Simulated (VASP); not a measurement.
## TiNF: single point with PBEsol

TiNF:

```
Ti N F
1.0
     3.03726    0.00000    0.00000
     0.00000    3.89977    0.00000
     0.00000    0.00000    6.19683
Ti N F
2 2 2
Cartesian
  1.5186 0.0000 5.3820
  0.0000 1.9499 0.8148
  1.5186 1.9499 5.7171
  0.0000 0.0000 0.4797
  0.0000 0.0000 4.0578
  1.5186 1.9499 2.1390
```

```json
{
 "Program": "VASP 6.6.1",
 "Task": "single point",
 "Functional": "PBEsol",
 "Potentials or basis": "VASP PAW PBE potentials, release 64 (Ti_sv, N, F)",
 "Cutoff": "520 eV",
 "k mesh": "4 × 3 × 2",
 "Occupations": "fermi-dirac, width 0.05 eV",
 "Spin": "no spin polarisation",
 "Dipole correction": "no",
 "Further INCAR settings": "ALGO = Normal; EDIFF = 1e-07; NBANDS = 33"
}
```

```yaml
Pressure: 0.3 GPa
Largest_force: 0.058 eV/Å
Band_gap_on_the_k_mesh: 0.64 eV, indirect (the least direct gap lies 0.9 meV higher)
```

Forces in eV/Å, atoms in the order of the input:
```
Ti   0.000  0.000  0.005
Ti   0.000  0.000 -0.005
N    0.000  0.000 -0.018
N    0.000  0.000  0.018
F    0.000  0.000 -0.058
F    0.000  0.000  0.058
```

Stress tensor (GPa, compression positive):
```
0.57 0.00 0.00
0.00 0.19 0.00
0.00 0.00 0.26
```

Levels at points of the mesh, in eV from the valence-band top:
```csv
k point,band 21,band 22,band 23,band 24,band 25,band 26,band 27,band 28
"(0.00, 0.00, 0.00)",-2.70,-2.51,-1.27,0.00,0.64,1.47,1.59,2.01
"(0.50, 0.00, 0.00)",-3.06,-3.06,-1.66,-1.66,1.92,1.92,2.08,2.08
"(0.00, 0.00, 0.50)",-2.99,-2.87,-1.29,0.00,0.64,1.43,1.60,2.03
"(0.50, 0.00, 0.50)",-3.05,-3.05,-1.64,-1.64,1.95,1.95,2.06,2.06
```

Run time: 29 s on 1 thread of Intel(R) Xeon(R) Platinum 8124M CPU @ 3.00GHz (Skylake/Cascade Lake), on a shared host, peak memory 0.18 GiB.

Caveat: the k points lie up to 0.54 Å⁻¹ apart; the PAW data sets were made with another functional, which shifts forces and pressure a little. A hybrid or GW would open this gap; PBEsol tends to underestimate it.
